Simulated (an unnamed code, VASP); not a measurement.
## YSb in two plane-wave programs

Wanted: the spread between two codes on one cell, functional and k mesh. The cell is taken from a series of VASP runs on this material, whose earlier steps may have relaxed, scaled or displaced it; both programs get it as it stands.

Calculated with the unnamed code; plane waves, with VASP 6.6.1 beside it; relaxation of cell and atoms at PBEsol, spin-orbit coupling.

### 1. Starting point

It takes space group Fm-3m (No. 225, cubic). Conventional cell: a = 6.115 Å, b = 6.115 Å, c = 6.115 Å, α = 90.00°, β = 90.00°, γ = 90.00°. Nearest to Sb lie 6 Y at 3.06 Å. Nearest to Y lie 6 Sb at 3.06 Å. Farther neighbours are not listed.

Coordinates:

```cif
data_structure
_symmetry_space_group_name_H-M 'Fm-3m'
_symmetry_Int_Tables_number 225
_cell_length_a 6.1152
_cell_length_b 6.1152
_cell_length_c 6.1152
_cell_angle_alpha 90.000
_cell_angle_beta 90.000
_cell_angle_gamma 90.000
_cell_volume 228.68
loop_
_atom_site_label
_atom_site_type_symbol
_atom_site_symmetry_multiplicity
_atom_site_Wyckoff_symbol
_atom_site_fract_x
_atom_site_fract_y
_atom_site_fract_z
_atom_site_occupancy
Sb1 Sb 4 a 0.00000 0.00000 0.00000 1
Y1 Y 4 b 0.50000 0.00000 0.00000 1
```

### 2. VASP: relaxation of cell and atoms, PBEsol, spin-orbit coupling

The relaxed volume is the usual yardstick between codes: its relative difference is about their pressure difference at one cell divided by the bulk modulus.

Lines of VASP's logs that name or quote its potential files are left out.

Input file INCAR:

```
SYSTEM = YSb
PREC = Accurate
ENCUT = 450
EDIFF = 1E-06
NELM = 100
ISMEAR = 0
SIGMA = 0.03
LREAL = .FALSE.
ALGO = Normal
GGA = PS
LNONCOLLINEAR = .TRUE.
MAGMOM = 0 0 0 0 0 0
NBANDS = 28
GGA_COMPAT = .FALSE.
LASPH = .TRUE.
LSORBIT = .TRUE.
LMAXMIX = 4
LORBIT = 11
LWAVE = .FALSE.
LCHARG = .FALSE.
KPAR = 2
IBRION = 2
NSW = 50
ISIF = 3
EDIFFG = -0.01
```

Input file POSCAR:

```
YSb
1.0
    0.0000000000      3.0575897912      3.0575897912
    3.0575897912      0.0000000000      3.0575897912
    3.0575897912      3.0575897912      0.0000000000
Sb Y
1 1
Direct
    0.0000000000      0.0000000000      0.0000000000
    0.5000000000      0.5000000000      0.5000000000
```

Input file KPOINTS:

```
Automatic mesh
0
Gamma
6 6 6
0 0 0
```

PAW data sets: Sb and Y_sv (PBE family, release 64).

On the command line:

```console
$ mpirun -np 2 vasp_ncl
```

Numbers of over 12 decimals in the logs are rounded to 6 here.

The program printed:

```text
[banner, memory and clock lines left out]
running    2 mpi-ranks, on    1 nodes
 distrk:  each k-point on    1 cores,    2 groups
 distr:  one band on    1 cores,    1 groups

 POSCAR found type information on POSCAR SbY
 POSCAR found :  2 types and       2 ions
|                                                                             |
|               ----> ADVICE to this user running VASP <----                  |
|                                                                             |
|     You enforced a specific xc type in the INCAR file but a different       |
|     [... a line on the potential file left out ...]
|     I HOPE YOU KNOW WHAT YOU ARE DOING!                                     |
|                                                                             |

 LDA part: xc-table for (Slater+PW92), standard interpolation
 POSCAR, INCAR and KPOINTS ok, starting setup
 FFT: planning ... GRIDC
 FFT: planning ... GRID_SOFT
 FFT: planning ... GRID
 WAVECAR not read
 entering main loop
       N       E                     dE             d eps       ncg     rms          rms(c)
DAV:   1     0.687508788831E+02    0.68751E+02   -0.63126E+03   896   0.916E+02
DAV:   2    -0.833772211748E+01   -0.77089E+02   -0.72574E+02  1096   0.231E+02
DAV:   3    -0.142880038040E+02   -0.59503E+01   -0.58491E+01  1472   0.447E+01
DAV:   4    -0.146632465615E+02   -0.37524E+00   -0.37277E+00  1244   0.103E+01
DAV:   5    -0.146751784860E+02   -0.11932E-01   -0.11931E-01  1216   0.168E+00    0.273E+01
DAV:   6    -0.139561471727E+02    0.71903E+00   -0.96565E-01   968   0.578E+00    0.182E+01
DAV:   7    -0.139056304943E+02    0.50517E-01   -0.68915E-01  1216   0.476E+00    0.678E+00
DAV:   8    -0.138942314223E+02    0.11399E-01   -0.55493E-02  1072   0.142E+00    0.231E+00
DAV:   9    -0.138891832118E+02    0.50482E-02   -0.34989E-02   976   0.120E+00    0.552E-01
DAV:  10    -0.138886660639E+02    0.51715E-03   -0.43178E-03  1008   0.389E-01    0.140E-01
DAV:  11    -0.138886660790E+02   -0.15104E-07   -0.21071E-04  1140   0.112E-01    0.729E-02
DAV:  12    -0.138886685129E+02   -0.24339E-05   -0.27477E-05  1252   0.313E-02    0.135E-02
DAV:  13    -0.138886681493E+02    0.36367E-06   -0.12554E-06   872   0.987E-03
   1 F= -.13888668E+02 E0= -.13888668E+02  d E =-.138887E+02  mag=     0.0000    -0.0000    -0.0000
 curvature:   0.00 expect dE= 0.000E+00 dE for cont linesearch  0.000E+00
 trial: gam= 0.00000 g(F)=  0.228E-59 g(S)=  0.166E-06 ort = 0.000E+00 (trialstep = 0.100E+01)
 search vector abs. value=  0.166E-06
 reached required accuracy - stopping structural energy minimisation
```

Parts of OUTCAR (step 2):

```text
ion  position               nearest neighbor table
   1  0.000  0.000  0.000-   2 3.06   2 3.06   2 3.06   2 3.06   2 3.06   2 3.06
   2  0.500  0.500  0.500-   1 3.06   1 3.06   1 3.06   1 3.06   1 3.06   1 3.06

  LATTYP: Found a face centered cubic cell.
 ALAT       =     6.1151795824

 Subroutine GETGRP returns: Found 48 space group operations
 (whereof 48 operations were pure point group operations)

The static configuration has the point symmetry O_h .

 Found     16 irreducible k-points:

   k-points           NKPTS =     16   k-points in BZ     NKDIM =     16   number of bands    NBANDS=     28

   dimension x,y,z NGX =    30 NGY =   30 NGZ =   30
   dimension x,y,z NGXF=    60 NGYF=   60 NGZF=   60

   ENCUT  =  450.0 eV  33.07 Ry    5.75 a.u.   7.48  7.48  7.48*2*pi/ulx,y,z

   NELECT =      16.0000    total number of electrons

 k-points in reciprocal lattice and weights: Automatic mesh
   0.00000000  0.00000000  0.00000000       0.005
   0.16666667  0.00000000  0.00000000       0.037
   0.33333333  0.00000000  0.00000000       0.037
   0.50000000  0.00000000  0.00000000       0.019
   0.16666667  0.16666667  0.00000000       0.028
   0.33333333  0.16666667  0.00000000       0.111
   0.50000000  0.16666667  0.00000000       0.111
  -0.33333333  0.16666667  0.00000000       0.111
  -0.16666667  0.16666667  0.00000000       0.056
[...]
-0.33333333  0.33333333  0.16666667       0.111
  -0.33333333  0.50000000  0.16666667       0.056

 average (electrostatic) potential at core
       1 -86.0627       2 -35.2837

 E-fermi :   5.1237

 k-point     1 :       0.0000    0.0000    0.0000
  band No.  band energies     occupation
    ...
      6     -16.9051      1.00000
      7     -16.9051      1.00000
      8     -16.9051      1.00000
      9      -4.7127      1.00000
     10      -4.7127      1.00000
     11       5.5527      0.00000
     12       5.5527      0.00000
     13       6.3310      0.00000
     14       6.3310      0.00000
     15       6.3310      0.00000
    ...

 k-point     2 :       0.1667    0.0000    0.0000
  band No.  band energies     occupation
    ...
     12       3.9708      1.00000
     13       4.6993      1.00000
     14       4.6993      1.00000
     15       4.9415      1.00000
     16       4.9415      1.00000
     17       6.7518      0.00000
     18       6.7518      0.00000
     19       6.7614      0.00000
     20       6.7614      0.00000
     21       6.9687      0.00000
    ...

 k-point     3 :       0.3333    0.0000    0.0000
  band No.  band energies     occupation
    ...
     12       1.9076      1.00000
     13       3.6600      1.00000
     14       3.6600      1.00000
     15       3.9187      1.00000
     16       3.9187      1.00000
     17       7.4236      0.00000
     18       7.4236      0.00000
     19       7.6011      0.00000
     20       7.6011      0.00000
     21       7.6048      0.00000
    ...

  Total       -0.0015134     -0.0015134     -0.0015134      0.0000000      0.0000000      0.0000000
  in kB       -0.0424138     -0.0424138     -0.0424138      0.0000000      0.0000000      0.0000000
  external PRESSURE =      -0.0424138 kB  Pullay stress =       0.0000000 kB

  energy-cutoff  :      450.00
  volume of cell :       57.17
      direct lattice vectors                 reciprocal lattice vectors
     0.000000000  3.057589791  3.057589791    -0.163527495  0.163527495  0.163527495
     3.057589791  0.000000000  3.057589791     0.163527495 -0.163527495  0.163527495
     3.057589791  3.057589791  0.000000000     0.163527495  0.163527495 -0.163527495

 POSITION                                       TOTAL-FORCE (eV/Angst)
 -----------------------------------------------------------------------------------
      0.00000      0.00000      0.00000         0.000000     -0.000000      0.000000
      3.05759      3.05759      3.05759        -0.000000      0.000000     -0.000000
 -----------------------------------------------------------------------------------
    total drift:                                0.000000      0.000000      0.000000

  FREE ENERGIE OF THE ION-ELECTRON SYSTEM (eV)
  ---------------------------------------------------
  free  energy   TOTEN  =       -13.8886681493 eV

  energy  without entropy=      -13.8886680211  energy(sigma->0) =      -13.88866809

 reached required accuracy - stopping structural energy minimisation

 Spin-Orbit-Coupling matrix elements
 Ion:    1  E_soc:     -0.1317196
 Ion:    2  E_soc:     -0.1007290

 total charge
# of ion       s       p       d       f       tot
--------------------------------------------------
    1        1.118   1.457   0.015   0.000   2.590
    2        2.170   6.325   0.986   0.028   9.510
--------------------------------------------------
tot          3.289   7.782   1.001   0.028  12.100

 magnetization (x)
# of ion       s       p       d       f       tot
--------------------------------------------------
    1        0.000  -0.000   0.000   0.000   0.000
    2        0.000  -0.000   0.000  -0.000  -0.000
--------------------------------------------------
tot          0.000  -0.000   0.000  -0.000   0.000

 magnetization (y)
# of ion       s       p       d       f       tot
--------------------------------------------------
    1       -0.000  -0.000   0.000   0.000  -0.000
    2        0.000  -0.000   0.000   0.000  -0.000
--------------------------------------------------
tot         -0.000  -0.000   0.000   0.000  -0.000

 magnetization (z)
# of ion       s       p       d       f       tot
--------------------------------------------------
    1        0.000  -0.000   0.000   0.000   0.000
    2       -0.000   0.000   0.000  -0.000   0.000
--------------------------------------------------
tot         -0.000   0.000   0.000  -0.000   0.000

[... 3 further parts left out ...]
```

### 3. The unnamed code: relaxation of cell and atoms, PBEsol, spin-orbit coupling

The unnamed code runs on its fully relativistic PAW (standard-fr) files.

The same cell, functional, mesh and smearing now go to the unnamed code, which takes its cutoff from its data sets.

Input file input.yaml:

```yaml
crystal:
  lattice:
    - [0.0, 3.0575897912, 3.0575897912]
    - [3.0575897912, 0.0, 3.0575897912]
    - [3.0575897912, 3.0575897912, 0.0]
  atoms:
    - { symbol: Sb, position: [0.0, 0.0, 0.0] }
    - { symbol: "Y", position: [0.5, 0.5, 0.5] }
hamiltonian:
  xc: pbesol
  pseudopotentials: { kind: paw_fr }
magnetization:
  noncollinear: true
  spin_orbit: true
kpoints:
  mp_grid: { grid: [6, 6, 6] }
scf:
  occupations: { method: gaussian, width: 0.03 }
relax:
  f_tol: 0.01
  max_steps: 60
  cell: { stress_tol: 0.05 }
output:
  forces: true
  stress: true
```

On the command line:

```console
$ dft run input.yaml --threads 4 --pin off --max-ram 9216MiB --backend cpu --events-out ev --progress --plain --runs-dir out
```

The program printed:

```text
Engine: dft, x86_64-unknown-linux-gnu
Pseudopotentials: kind: paw_fr
Pseudopotential: Sb, paw_fr, valence charge 15, recommended cutoff 420 eV (normal), Sb.paw#standard-fr
Pseudopotential: Y, paw_fr, valence charge 11, recommended cutoff 420 eV (normal), Y.paw#standard-fr
Functional definition: PBEsol
  exchange = pbesol_x
  correlation = pbesol_c
non-collinear run that drives no moment, with spin-orbit: no starting moment large enough to seed its density (crystal.atoms[].spin), no starting occupations that ask for one, no magnetisation constraint and no magnetic field, so the semilocal B_xc is pinned to zero
Crystal: 2 atoms, lattice volume = 57.170 Å³
Basis set: ecut = 420 eV, 1139 PW (Γ), exchange–correlation on 60×60×60 points (8 copies of the dense FFT grid, shifted against one another)
Bands: 34, of which v1, the nominal top of the filled ones, is band 26 counted from 1 (25 counted from 0)
Symmetry: 48 space group operations + 48 with time reversal
Magnetic group: BNS 225.117 (UNI 1619), of the structure as read, at distance tolerance 3.9e-5 Å
k-points: 16 of 216
Projection manifold: j_resolved (fully-relativistic pseudo-atomic orbitals)
Non-local potential: Sb, projectors of the file, l = 0: 2, l = 1: 4, l = 2: 4, l = 3: 4
Non-local potential: Y, projectors of the file, l = 0: 3, l = 1: 4, l = 2: 4, l = 3: 2
PAW form: soft (Blöchl's): semilocal exchange-correlation on the pseudo side does not see the compensation charge
PAW frozen core: Sb, regenerated for the run's functional, and the local potential with it (the file was generated under x = pbe(κ = 0.804, μ = 0.219515), c = pbe(β = 0.066725))
PAW frozen core: Y, regenerated for the run's functional, and the local potential with it (the file was generated under x = pbe(κ = 0.804, μ = 0.219515), c = pbe(β = 0.066725))
PAW one-centre angular grid: Sb, 590 points (default); XC on 64 Gauss nodes
PAW one-centre angular grid: Y, 590 points (default); XC on 64 Gauss nodes
Initial density: superposition of atomic densities (chi_scale 0.1, normalization cell, long waves kept (reshape's long-wave potential 0.00 eV rms))
Initial wavefunctions: pseudopotential atomic-orbital guess
Functional: x = pbesol(κ = 0.804, μ = 0.123457), c = pbesol(β = 0.046)
SCF iter   1: F=—  HF=-10208.830057 eV  |F-HF|=—  |Δ(HF+E_count)|=         —  Δρ=2.93e-2  dr2=5.79e-1  dr2_m=0.00e0 (ungated)  ethr=3.10e-3  |M|=0.00e0 ∫|m|=0.00e0 μB  |m|>n=0.0e0 m-floor=0.0e0 τ_xc=0.0e0  β_m=0.30  ⟨swp⟩=7.4  Hψ=1422  notcnv=0
preconditioner: auto → none  [insulator: Δε(μ)=0.289 eV  Ē_g=6.262 eV  σ=0.030 eV  W_gap=1.00  n_scr=14 (ndim 8)  ℏωp=13.9 eV  f_vac=0.000  D(μ)=0.00/eV (n_scr^D=0)  ε∞_Penn≈5.9]
SCF iter   2: F=—  HF=-10208.652107 eV  |F-HF|=—  |Δ(HF+E_count)|=   1.78e-1  Δρ=1.54e-2  dr2=9.91e-2  dr2_m=0.00e0 (ungated)  ethr=2.23e-3  |M|=0.00e0 ∫|m|=0.00e0 μB  |m|>n=0.0e0 m-floor=0.0e0 τ_xc=0.0e0  β_m=0.38  ⟨swp⟩=3.8  Hψ=579  notcnv=0  defer=48
SCF iter   3: F=—  HF=-10208.644532 eV  |F-HF|=—  |Δ(HF+E_count)|=   7.58e-3  Δρ=7.34e-3  dr2=1.94e-2  dr2_m=0.00e0 (ungated)  ethr=3.81e-4  |M|=0.00e0 ∫|m|=0.00e0 μB  |m|>n=0.0e0 m-floor=0.0e0 τ_xc=0.0e0  β_m=0.57  ⟨swp⟩=2.0  Hψ=471  notcnv=0  defer=48
SCF iter   4: F=—  HF=-10208.648849 eV  |F-HF|=—  |Δ(HF+E_count)|=   4.32e-3  Δρ=9.38e-4  dr2=2.34e-4  dr2_m=0.00e0 (ungated)  ethr=7.46e-5  |M|=0.00e0 ∫|m|=0.00e0 μB  |m|>n=0.0e0 m-floor=0.0e0 τ_xc=0.0e0  β_m=0.60  ⟨swp⟩=3.0  Hψ=437  notcnv=0  defer=48
SCF iter   5: F=—  HF=-10208.648936 eV  |F-HF|=—  |Δ(HF+E_count)|=   8.72e-5  Δρ=1.57e-4  dr2=5.12e-6  dr2_m=0.00e0 (ungated)  ethr=8.98e-7  |M|=0.00e0 ∫|m|=0.00e0 μB  |m|>n=0.0e0 m-floor=0.0e0 τ_xc=0.0e0  β_m=0.68  ⟨swp⟩=2.1  Hψ=328  notcnv=0  defer=48
SCF iter   6: F=—  HF=-10208.648939 eV  |F-HF|=—  |Δ(HF+E_count)|=   2.87e-6  Δρ=1.75e-5  dr2=7.27e-8  dr2_m=0.00e0 (ungated)  ethr=3.85e-10  |M|=0.00e0 ∫|m|=0.00e0 μB  |m|>n=0.0e0 m-floor=0.0e0 τ_xc=0.0e0  β_m=0.79  ⟨swp⟩=3.0  Hψ=1081  notcnv=0
SCF iter   7: F=-10208.648939 eV  HF=-10208.648939 eV  |F-HF|=5.35e-10  |Δ(HF+E_count)|=   2.46e-8  Δρ=1.34e-6  dr2=7.95e-10  dr2_m=0.00e0 (ungated)  ethr=2.80e-10  |M|=0.00e0 ∫|m|=0.00e0 μB  |m|>n=0.0e0 m-floor=0.0e0 τ_xc=0.0e0  ⟨swp⟩=1.8  Hψ=829  notcnv=0
SCF 1 converged in 7 iterations: F = -10208.648939 eV  dr2 = 7.95e-10
  greatest PAW one-centre occupation: 0.996 electrons in one spin orbital (limit 2), on the Sb atom at site 0 (counted from 0), in its partial waves of l = 2
relax step   1: F+E_penalty+E_count = -10208.64893873 eV  Δ(F+E_penalty+E_count) = +0.000e0 eV  max|allowed force component| = 1.522e-29 eV/Å  Δτ_max = 0.0000 Å  P = -0.089 GPa  Ω = 57.170 Å³  (7 SCF iters, dr2 threshold 1.00e-7 eV, accepted)
[...]
relax step   2: F+E_penalty+E_count = -10208.64896045 eV  Δ(F+E_penalty+E_count) = -2.172e-5 eV  max|allowed force component| = 1.045e-29 eV/Å  Δτ_max = 0.0000 Å  P = +0.079 GPa  Ω = 57.025 Å³  energy of the carried Pulay correction = +1.663e-5 eV  (4 SCF iters, dr2 threshold 2.00e-8 eV, accepted)
[...]
relax step   3: F+E_penalty+E_count = -10208.64896917 eV  Δ(F+E_penalty+E_count) = -8.717e-6 eV  max|allowed force component| = 9.680e-30 eV/Å  Δτ_max = 0.0000 Å  P = -0.000 GPa  Ω = 57.093 Å³  energy of the carried Pulay correction = +8.855e-6 eV  (4 SCF iters, dr2 threshold 1.54e-8 eV, accepted)
[...]
relax step   4: F+E_penalty+E_count = -10208.64896365 eV  Δ(F+E_penalty+E_count) = +5.520e-6 eV  max|allowed force component| = 1.078e-29 eV/Å  Δτ_max = 0.0000 Å  P = -0.000 GPa  Ω = 57.093 Å³  stress off target by 2.15e-4 GPa  SCF on the basis re-selected at this cell (its energy is not comparable with the rows above)  (4 SCF iters)
basis re-selected at this cell: Δ(F+E_penalty+E_count) = +5.520e-6 eV, ΔP = +0.000 GPa vs the last step (what re-selecting the basis moved, of the pressure what is left beyond the Pulay correction that the steps carried, after the strain that the cell walked since its last selection, with what the two solves' SCF thresholds leave and, on support functions, any second-order correction that the steps lacked; it is no m [...]
SCF converged after 4 iterations
Magnetization: |M| = 0.0000 μB,  M = (+0.0000, +0.0000, +0.0000) μB
Absolute magnetization: 0.0000 μB (∫|m|)
  site 0: m = (+0.0000, +0.0000, +0.0000) μB, |m| = 0.0000 μB  (R = 1.26 Å)
  site 1: m = (+0.0000, +0.0000, +0.0000) μB, |m| = 0.0000 μB  (R = 1.26 Å)
Free energy (F): -10208.648964 eV
Harris-Foulkes:  -10208.648964 eV  (|F-HF|=0.00e0)
Internal energy: -10208.648963 eV  (E = F + TS)
E sigma→0 (E₀):  -10208.648963 eV
Entropy (-TS):   -0.000000 eV (-0.000 meV/atom)
Fermi energy:    10.223868 eV
--- Per-component energies (eV) ---
  E_band       = -260.892719
  E_kinetic    = 514.983116
  E_local      = -2176.127238  (includes V_loc(G=0)·N_el)
  E_nonlocal   = 416.847862
  E_hartree    = 916.195116
  E_xc         = -310.823930
  E_vxc        = -296.927024  (∫ρ·V_xc dr)
  E_paw        = -7278.049350  (= ΣΔE_a)
  E_vpaw       = -552.059742  (= ΣTr[D̂ρ^β])
  E_aug_tail   = 0.000001  (compensation charges beyond the density's cutoff)
  E_ewald      = -2292.159236
  E_core_change = 0.484696  (= ΣΔE_core)
  E_smearing   = -0.000000  (= −TS)
  E_closure    = -0.000000  (closes the sum)
  Σ components = -10208.648964   (vs F -10208.648964, Δ=0.00e0)
--- Forces (eV/Å), atoms counted from 1 ---
  atom   1  Sb     0.00000000    -0.00000000    -0.00000000
  atom   2  Y      0.00000000    -0.00000000    -0.00000000
  max |Σ_I F_I| component: 2.68e-29 eV/Å
--- Stress (GPa, compression-positive) ---
       -0.000215      -0.000000      -0.000000
       -0.000000      -0.000215      -0.000000
       -0.000000      -0.000000      -0.000215
  P = ⅓ Tr σ = -0.0002 GPa (-0.002 kbar)
--- Relaxed structure (3 steps of the walk, 3 accepted, 1 SCFs on fresh bases) ---
  F+E_penalty+E_count = -10208.64896365 eV   max|allowed force component| = 1.078e-29 eV/Å   (the final SCF, on the basis selected at the relaxed cell)
  cell:  # Å, volume = 57.0929 Å³
    - [0, 3.056216, 3.056216]
    - [3.056216, 0, 3.056216]
    - [3.056216, 3.056216, 0]
  atoms:
    - { symbol: Sb, position: [0, 0, 0] }
    - { symbol: Y, position: [0.5, 0.5, 0.5] }
```

It took 8.3 s on 4 threads of AMD EPYC 7R43, shared host; peak memory 0.59 GiB; 23 s of CPU time.

### 4. Side by side

Known differences besides the potentials themselves: spin-orbit coupling enters by fully relativistic files in the unnamed code and inside the spheres in VASP; both relaxations stop at a tolerance, which leaves soft axes loose, and VASP keeps its plane-wave basis; the data sets hold 26 valence electrons in the unnamed code (fully relativistic PAW (standard-fr) files) and 16 in VASP; the cutoff is 420 eV in the unnamed code and 450 eV in VASP; the unnamed code makes its cores anew for this functional, VASP keeps those of its PBE data sets; the unnamed code adds a Pulay correction to the stress that steers its cell, VASP none. Total energies have different zeros and are not compared.

The two programs side by side:

```csv
quantity,unnamed code,VASP,difference
volume (Å³),57.09,57.17,-0.13 %
"edge a after relaxation, in the typed setting (Å)",4.322,4.324,-0.05 %
```

The walks stopped with 0.00 GPa left in the unnamed code and 0.00 GPa in VASP; each walk ends within a tolerance, so the volume difference is uncertain by about these residues over the bulk modulus, most in soft cells.

### 5. Outcome

- difference in volume (relaxation of cell and atoms, PBEsol, spin-orbit coupling): -0.13 %

**Reading.** The difference in volume is -0.13 % (relaxation of cell and atoms, PBEsol, spin-orbit coupling), within the 1.2 % picked in this series as the mark of a large difference, as far as the stopping tolerances let one tell. How closely two codes agree says nothing of how well the functional describes the real material.

[Lines on the potential files, build, host, timing and source positions are cut from VASP's logs without a mark.]

[Logs are printed without paths, hosts, clocks, repeated set-up lines and the standing remarks that a program may print on its own settings, such as how far it seeks lower states.]

[Hosts, paths, dates, database ids (printed as entryN), source tags and the programs' standing remarks are cut or masked in the printed files.]
